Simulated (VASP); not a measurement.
# How plane-wave cutoff and k-mesh change a VASP run on TiTe2, part 3 of 3

How sensitive are energy, pressure and forces of TiTe2 to the plane-wave cutoff and k-mesh? The atoms are off their equilibrium sites, so that forces can be compared too. The series runs use PBEsol. The atoms of the start are displaced at random from the sites of a P-3m1 cell.

VASP 6.6.1; PBEsol, no spin polarisation; plane waves and PAW (Ti_sv, Te).

Still holding for the runs below: This run has no spin polarisation, although Ti can carry a moment.

So far. Step 13 (K-mesh: 4 4 2): Against the run before the energy moves by -58.19 meV an atom and the pressure by -0.22 GPa, after 16 cycles in 5 s.

### 14. K-mesh: 5 5 3

The input, INCAR:

```
SYSTEM = TiTe2
PREC = Accurate
ENCUT = 400
EDIFF = 1E-06
NELM = 100
ISMEAR = -1
SIGMA = 0.05
LREAL = .FALSE.
ALGO = Normal
GGA = PS
NBANDS = 18
LASPH = .TRUE.
LORBIT = 11
LWAVE = .FALSE.
LCHARG = .FALSE.
KPAR = 4
ISIF = 2
```

The input, POSCAR:

```
TiTe2
1.0
    3.7770000000      0.0000000000      0.0000000000
   -1.8885000000      3.2709779501      0.0000000000
    0.0000000000      0.0000000000      6.4980000000
Ti Te
1 2
Direct
    0.0055000000     -0.0059230000      0.0047060000
    0.6673940000      0.3380020000      0.2672440000
    0.3320790000      0.6664810000      0.7396000000
```

The input, KPOINTS:

```
Automatic mesh
0
Gamma
5 5 3
0 0 0
```

The projector-augmented-wave data sets are Ti_sv and Te (PBE family, release 64).

On the command line:

```sh
> mpirun -np 4 vasp_std
```

Output:

```text
[... set-up lines as in an earlier step ...]
 entering main loop
       N       E                     dE             d eps       ncg     rms          rms(c)
DAV:   1     0.159557166003E+03    0.15956E+03   -0.93293E+03  1368   0.104E+03
DAV:   2    -0.551775685937E+01   -0.16507E+03   -0.16118E+03  1496   0.288E+02
DAV:   3    -0.194481035731E+02   -0.13930E+02   -0.13658E+02  2132   0.795E+01
DAV:   4    -0.198596147711E+02   -0.41151E+00   -0.41046E+00  1756   0.131E+01
[...]
DAV:  15    -0.174875031058E+02    0.17653E-05   -0.23589E-06  1326   0.109E-02    0.512E-02
DAV:  16    -0.174874938980E+02    0.92078E-05   -0.56027E-05  1866   0.480E-02    0.707E-03
DAV:  17    -0.174874938129E+02    0.85098E-07   -0.21412E-06  1208   0.135E-02
   1 F= -.17487494E+02 E0= -.17481063E+02  d E =-.128626E-01
```

Wall time 8 s (4 MPI ranks of AMD EPYC 9R45, shared host); peak memory 0.68 GiB.

OUTCAR, selected parts (step 14):

```text
  Total       -1.3208844     -1.2460835     -1.1562699      0.0132880     -0.1070323      0.0041017
  in kB      -26.3615586    -24.8687191    -23.0762640      0.2651945     -2.1360977      0.0818590
  external PRESSURE =     -24.7688472 kB  Pullay stress =       0.0000000 kB

 POSITION                                       TOTAL-FORCE (eV/Angst)
 -----------------------------------------------------------------------------------
     -1.85654      3.25160      0.03058        -0.179650      0.134102     -0.085088
      1.88243      1.10560      1.73655         0.091825     -0.101540     -0.150797
     -0.00439      2.18004      4.80592         0.087825     -0.032562      0.235885
 -----------------------------------------------------------------------------------
    total drift:                                0.000082     -0.000019     -0.000120

  FREE ENERGIE OF THE ION-ELECTRON SYSTEM (eV)
  ---------------------------------------------------
  free  energy   TOTEN  =       -17.4874938129 eV

  energy  without entropy=      -17.4746312312  energy(sigma->0) =      -17.48106252

[... 1 part as in an earlier step ...]

[... 2 further parts left out ...]
[key lines of the parts left out:]
E-fermi :   6.6347
```

Against the run before the energy moves by -10.36 meV an atom and the pressure by -0.08 GPa, after 17 cycles in 8 s.

### 15. K-mesh: 6 6 3

INCAR is that of step 14.

POSCAR is that of step 14.

The input, KPOINTS:

```
Automatic mesh
0
Gamma
6 6 3
0 0 0
```

On the command line:

```sh
> mpirun -np 4 vasp_std
```

Output:

```text
[... set-up lines as in an earlier step ...]
 entering main loop
       N       E                     dE             d eps       ncg     rms          rms(c)
DAV:   1     0.153280479016E+03    0.15328E+03   -0.93414E+03  2016   0.104E+03
DAV:   2    -0.566386022233E+01   -0.15894E+03   -0.15523E+03  2200   0.281E+02
DAV:   3    -0.194507758525E+02   -0.13787E+02   -0.13549E+02  3112   0.784E+01
DAV:   4    -0.198848552893E+02   -0.43408E+00   -0.43274E+00  2532   0.130E+01
[...]
DAV:  12    -0.175053669737E+02    0.37856E-03   -0.40623E-03  2466   0.470E-01    0.271E-01
DAV:  13    -0.175053133422E+02    0.53632E-04   -0.19154E-04  2348   0.111E-01    0.622E-02
DAV:  14    -0.175053134385E+02   -0.96301E-07   -0.92285E-06  2554   0.215E-02
   1 F= -.17505313E+02 E0= -.17499576E+02  d E =-.114757E-01
```

Wall time 8.6 s (4 MPI ranks); peak memory 0.73 GiB.

From OUTCAR (step 15):

```text
  Total       -1.3905180     -1.3122532     -1.4334903      0.0135481     -0.1047035      0.0052361
  in kB      -27.7512720    -26.1893009    -28.6088925      0.2703856     -2.0896199      0.1045001
  external PRESSURE =     -27.5164885 kB  Pullay stress =       0.0000000 kB

 POSITION                                       TOTAL-FORCE (eV/Angst)
 -----------------------------------------------------------------------------------
     -1.85654      3.25160      0.03058        -0.186639      0.138685     -0.098903
      1.88243      1.10560      1.73655         0.095720     -0.103968     -0.169368
     -0.00439      2.18004      4.80592         0.090919     -0.034717      0.268271
 -----------------------------------------------------------------------------------
    total drift:                                0.000198     -0.000102     -0.000121

  FREE ENERGIE OF THE ION-ELECTRON SYSTEM (eV)
  ---------------------------------------------------
  free  energy   TOTEN  =       -17.5053134385 eV

  energy  without entropy=      -17.4938377724  energy(sigma->0) =      -17.49957561

[... 2 parts as in an earlier step ...]

[... 1 further part left out ...]
[key lines of the parts left out:]
E-fermi :   6.6849
```

Against the run before the energy moves by -6.17 meV an atom and the pressure by -0.27 GPa, after 14 cycles in 8.6 s.

### 16. K-mesh: 8 8 4

INCAR is that of step 15.

POSCAR is that of step 15.

The input, KPOINTS:

```
Automatic mesh
0
Gamma
8 8 4
0 0 0
```

On the command line:

```sh
> mpirun -np 4 vasp_std
```

Output:

```text
[... set-up lines as in an earlier step ...]
 entering main loop
       N       E                     dE             d eps       ncg     rms          rms(c)
DAV:   1     0.154700404786E+03    0.15470E+03   -0.92968E+03  4768   0.104E+03
DAV:   2    -0.596407332562E+01   -0.16066E+03   -0.15681E+03  5204   0.282E+02
DAV:   3    -0.194780293194E+02   -0.13514E+02   -0.13254E+02  7250   0.784E+01
DAV:   4    -0.199038204015E+02   -0.42579E+00   -0.42461E+00  6208   0.132E+01
[...]
DAV:  15    -0.175137511965E+02    0.70048E-05   -0.98619E-06  5968   0.240E-02    0.290E-02
DAV:  16    -0.175137471356E+02    0.40609E-05   -0.19772E-05  6156   0.291E-02    0.197E-03
DAV:  17    -0.175137472653E+02   -0.12965E-06   -0.41493E-07  2924   0.472E-03
   1 F= -.17513747E+02 E0= -.17507819E+02  d E =-.118566E-01
```

Wall time 21 s (4 MPI ranks); peak memory 0.98 GiB.

OUTCAR, selected parts (step 16):

```text
  Total       -1.3718751     -1.2960488     -1.0952430      0.0159595     -0.1019265      0.0019901
  in kB      -27.3792059    -25.8659023    -21.8583187      0.3185121     -2.0341994      0.0397172
  external PRESSURE =     -25.0344756 kB  Pullay stress =       0.0000000 kB

 POSITION                                       TOTAL-FORCE (eV/Angst)
 -----------------------------------------------------------------------------------
     -1.85654      3.25160      0.03058        -0.167360      0.125063     -0.093232
      1.88243      1.10560      1.73655         0.085959     -0.097638     -0.109388
     -0.00439      2.18004      4.80592         0.081401     -0.027425      0.202620
 -----------------------------------------------------------------------------------
    total drift:                                0.000087     -0.000019     -0.000111

  FREE ENERGIE OF THE ION-ELECTRON SYSTEM (eV)
  ---------------------------------------------------
  free  energy   TOTEN  =       -17.5137472653 eV

  energy  without entropy=      -17.5018906665  energy(sigma->0) =      -17.50781897

[... 1 part as in an earlier step ...]

[... 2 further parts left out ...]
[key lines of the parts left out:]
E-fermi :   6.6708
```

Against the run before the energy moves by -2.75 meV an atom and the pressure by +0.25 GPa, after 17 cycles in 21 s.

### 17. K-mesh: 10 10 5

INCAR is that of step 16.

POSCAR is that of step 16.

The input, KPOINTS:

```
Automatic mesh
0
Gamma
10 10 5
0 0 0
```

On the command line:

```sh
> mpirun -np 4 vasp_std
```

Output:

```text
[... set-up lines as in an earlier step ...]
 entering main loop
       N       E                     dE             d eps       ncg     rms          rms(c)
DAV:   1     0.156066637360E+03    0.15607E+03   -0.93412E+03  9088   0.103E+03
DAV:   2    -0.553303550989E+01   -0.16160E+03   -0.15791E+03  9820   0.283E+02
DAV:   3    -0.194675877430E+02   -0.13935E+02   -0.13627E+02 14008   0.793E+01
DAV:   4    -0.199084150950E+02   -0.44083E+00   -0.43942E+00 11824   0.133E+01
[...]
DAV:  15    -0.175121080630E+02    0.96844E-05   -0.15500E-05 11400   0.287E-02    0.324E-02
DAV:  16    -0.175121035303E+02    0.45327E-05   -0.22941E-05 11760   0.308E-02    0.195E-03
DAV:  17    -0.175121036786E+02   -0.14835E-06   -0.41854E-07  5538   0.511E-03
   1 F= -.17512104E+02 E0= -.17506406E+02  d E =-.113947E-01
```

Wall time 37 s (4 MPI ranks); peak memory 1.4 GiB.

Parts of OUTCAR (step 17):

```text
  Total       -1.4303433     -1.3545420     -0.9965697      0.0161102     -0.1023542      0.0010321
  in kB      -28.5460845    -27.0332799    -19.8890455      0.3215196     -2.0427341      0.0205984
  external PRESSURE =     -25.1561366 kB  Pullay stress =       0.0000000 kB

 POSITION                                       TOTAL-FORCE (eV/Angst)
 -----------------------------------------------------------------------------------
     -1.85654      3.25160      0.03058        -0.158018      0.118678     -0.091491
      1.88243      1.10560      1.73655         0.080876     -0.094477     -0.096406
     -0.00439      2.18004      4.80592         0.077142     -0.024201      0.187897
 -----------------------------------------------------------------------------------
    total drift:                                0.000073     -0.000012     -0.000106

  FREE ENERGIE OF THE ION-ELECTRON SYSTEM (eV)
  ---------------------------------------------------
  free  energy   TOTEN  =       -17.5121036786 eV

  energy  without entropy=      -17.5007090170  energy(sigma->0) =      -17.50640635

[... 1 part as in an earlier step ...]

[... 2 further parts left out ...]
[key lines of the parts left out:]
E-fermi :   6.7004
```

Against the run before the energy moves by +0.47 meV an atom and the pressure by -0.01 GPa, after 17 cycles in 37 s.

### 18. K-mesh: 13 13 7

INCAR is that of step 17.

POSCAR is that of step 17.

The input, KPOINTS:

```
Automatic mesh
0
Gamma
13 13 7
0 0 0
```

On the command line:

```sh
> mpirun -np 4 vasp_std
```

Output:

```text
[... set-up lines as in an earlier step ...]
 entering main loop
       N       E                     dE             d eps       ncg     rms          rms(c)
DAV:   1     0.156606823738E+03    0.15661E+03   -0.93496E+03 21328   0.104E+03
DAV:   2    -0.567284596705E+01   -0.16228E+03   -0.15859E+03 23306   0.283E+02
DAV:   3    -0.194822497866E+02   -0.13809E+02   -0.13527E+02 32912   0.792E+01
DAV:   4    -0.199092634877E+02   -0.42701E+00   -0.42584E+00 27668   0.131E+01
[...]
DAV:  15    -0.175087121849E+02    0.82103E-05   -0.95911E-06 24122   0.232E-02    0.371E-02
DAV:  16    -0.175087054955E+02    0.66894E-05   -0.32777E-05 27438   0.371E-02    0.273E-03
DAV:  17    -0.175087057091E+02   -0.21369E-06   -0.61985E-07 13490   0.608E-03
   1 F= -.17508706E+02 E0= -.17503220E+02  d E =-.109722E-01
```

Elapsed: 84 s, on 4 MPI ranks; peak memory 2.5 GiB; 5.5 min of CPU time.

OUTCAR, selected parts (step 18):

```text
  Total       -1.4315598     -1.3609045     -0.9611828      0.0102903     -0.1017257      0.0012630
  in kB      -28.5703631    -27.1602607    -19.1828120      0.2053681     -2.0301916      0.0252064
  external PRESSURE =     -24.9711453 kB  Pullay stress =       0.0000000 kB

 POSITION                                       TOTAL-FORCE (eV/Angst)
 -----------------------------------------------------------------------------------
     -1.85654      3.25160      0.03058        -0.141173      0.106680     -0.088711
      1.88243      1.10560      1.73655         0.072365     -0.088309     -0.097022
     -0.00439      2.18004      4.80592         0.068808     -0.018370      0.185733
 -----------------------------------------------------------------------------------
    total drift:                                0.000103     -0.000032     -0.000107

  FREE ENERGIE OF THE ION-ELECTRON SYSTEM (eV)
  ---------------------------------------------------
  free  energy   TOTEN  =       -17.5087057091 eV

  energy  without entropy=      -17.4977334972  energy(sigma->0) =      -17.50321960

[... 1 part as in an earlier step ...]

[... 2 further parts left out ...]
[key lines of the parts left out:]
E-fermi :   6.6995
```

Against the run before the energy moves by +1.06 meV an atom and the pressure by +0.02 GPa, after 17 cycles in 84 s.

### 19. The k-mesh series as a table

This step: convergence of PBEsol results with the mesh; plane waves and PAW (VASP 6.6.1).

No new run; the numbers come from the runs before.

Differences are taken from the run with 13 13 7. Results of the series, by row:

```
setting     status  energy less the reference (meV/atom)  pressure (GPa)  largest force difference (meV/Å)  SCF cycles  wall time (s)
  2 2 1  converged                                 310.4          -3.337                             531.4          15            1.8
  3 3 2  converged                                 75.94          -2.185                             105.5          16            2.8
  4 4 2  converged                                 17.75          -2.401                             73.25          16              5
  5 5 3  converged                                 7.386          -2.477                             53.77          17              8
  6 6 3  converged                                 1.215          -2.752                             82.54          14            8.6
  8 8 4  converged                                -1.533          -2.503                             26.19          17             21
10 10 5  converged                                -1.062          -2.516                             16.84          17             37
13 13 7  converged                                     0          -2.497                                 0          17             84
```

### 20. Summary of results

```yaml
plane_wave_cutoff_from_which_the_energy_stays_within_10_mev_atom_of_the_reference: ENCUT = 210
plane_wave_cutoff_from_which_the_energy_stays_within_1_mev_atom_of_the_reference: ENCUT = 270
plane_wave_cutoff_from_which_the_pressure_stays_within_0p2_gpa_of_the_reference: ENCUT = 440
spread_of_the_pressure_over_the_plane_wave_cutoff: 34.5 GPa
spread_of_the_energy_over_the_plane_wave_cutoff: 140 meV/atom
k_mesh_from_which_the_energy_stays_within_10_mev_atom_of_the_reference: 5 5 3
k_mesh_from_which_the_energy_stays_within_1_mev_atom_of_the_reference: none before the reference itself
k_mesh_from_which_the_pressure_stays_within_0p2_gpa_of_the_reference: 8 8 4
spread_of_the_pressure_over_the_k_mesh: 1.15 GPa
spread_of_the_energy_over_the_k_mesh: 312 meV/atom
```

What this shows: From ENCUT = 270 on, the energy stays within 1 meV an atom of the reference, at 36 % of its time. The pressure holds within 0.2 GPa from ENCUT = 440 on. These cutoffs are 0.6 to 2 times the default of the data sets, about 270 eV; at the default the run is off by +0.9 meV an atom, -0.32 GPa, 11.6 meV/Å in forces, and at 1.3 times by +0.9 meV an atom, -0.25 GPa, 8.4 meV/Å in forces. Energy differences between like cells converge faster than these totals. No run before the reference (13 13 7) settles within 1 meV an atom of it; the nearest step is off by -1.1 meV an atom, -0.02 GPa, 16.8 meV/Å in forces. The pressure holds within 0.2 GPa from 8 8 4 on. The energy swings above and below the reference, since the sum over k-points is not variational. A metal's Fermi surface slows this convergence. Differences are taken from the run with ENCUT = 550, which is itself not the exact limit. The runs at ENCUT = 160; ENCUT = 210 are over 30 meV an atom or 2 GPa off and describe the material poorly. The runs at 2 2 1; 3 3 2 are over 30 meV an atom or 2 GPa off and describe the material poorly.

[Lines on the potential files, build, host, timing and source positions are cut from VASP's logs without a mark.]

[Logs are printed without paths, hosts, clocks, repeated set-up lines and the standing remarks that a program may print on its own settings, such as how far it seeks lower states.]

[Hosts, paths, dates, database ids (printed as entryN), source tags and the programs' standing remarks are cut or masked in the printed files.]

[A measured line is paired with the nearest computed mode of its activity, which favours agreement.]

[In band tables of VASP the shares of atoms and orbitals are scaled to a sum of 1 inside the atoms' spheres.]
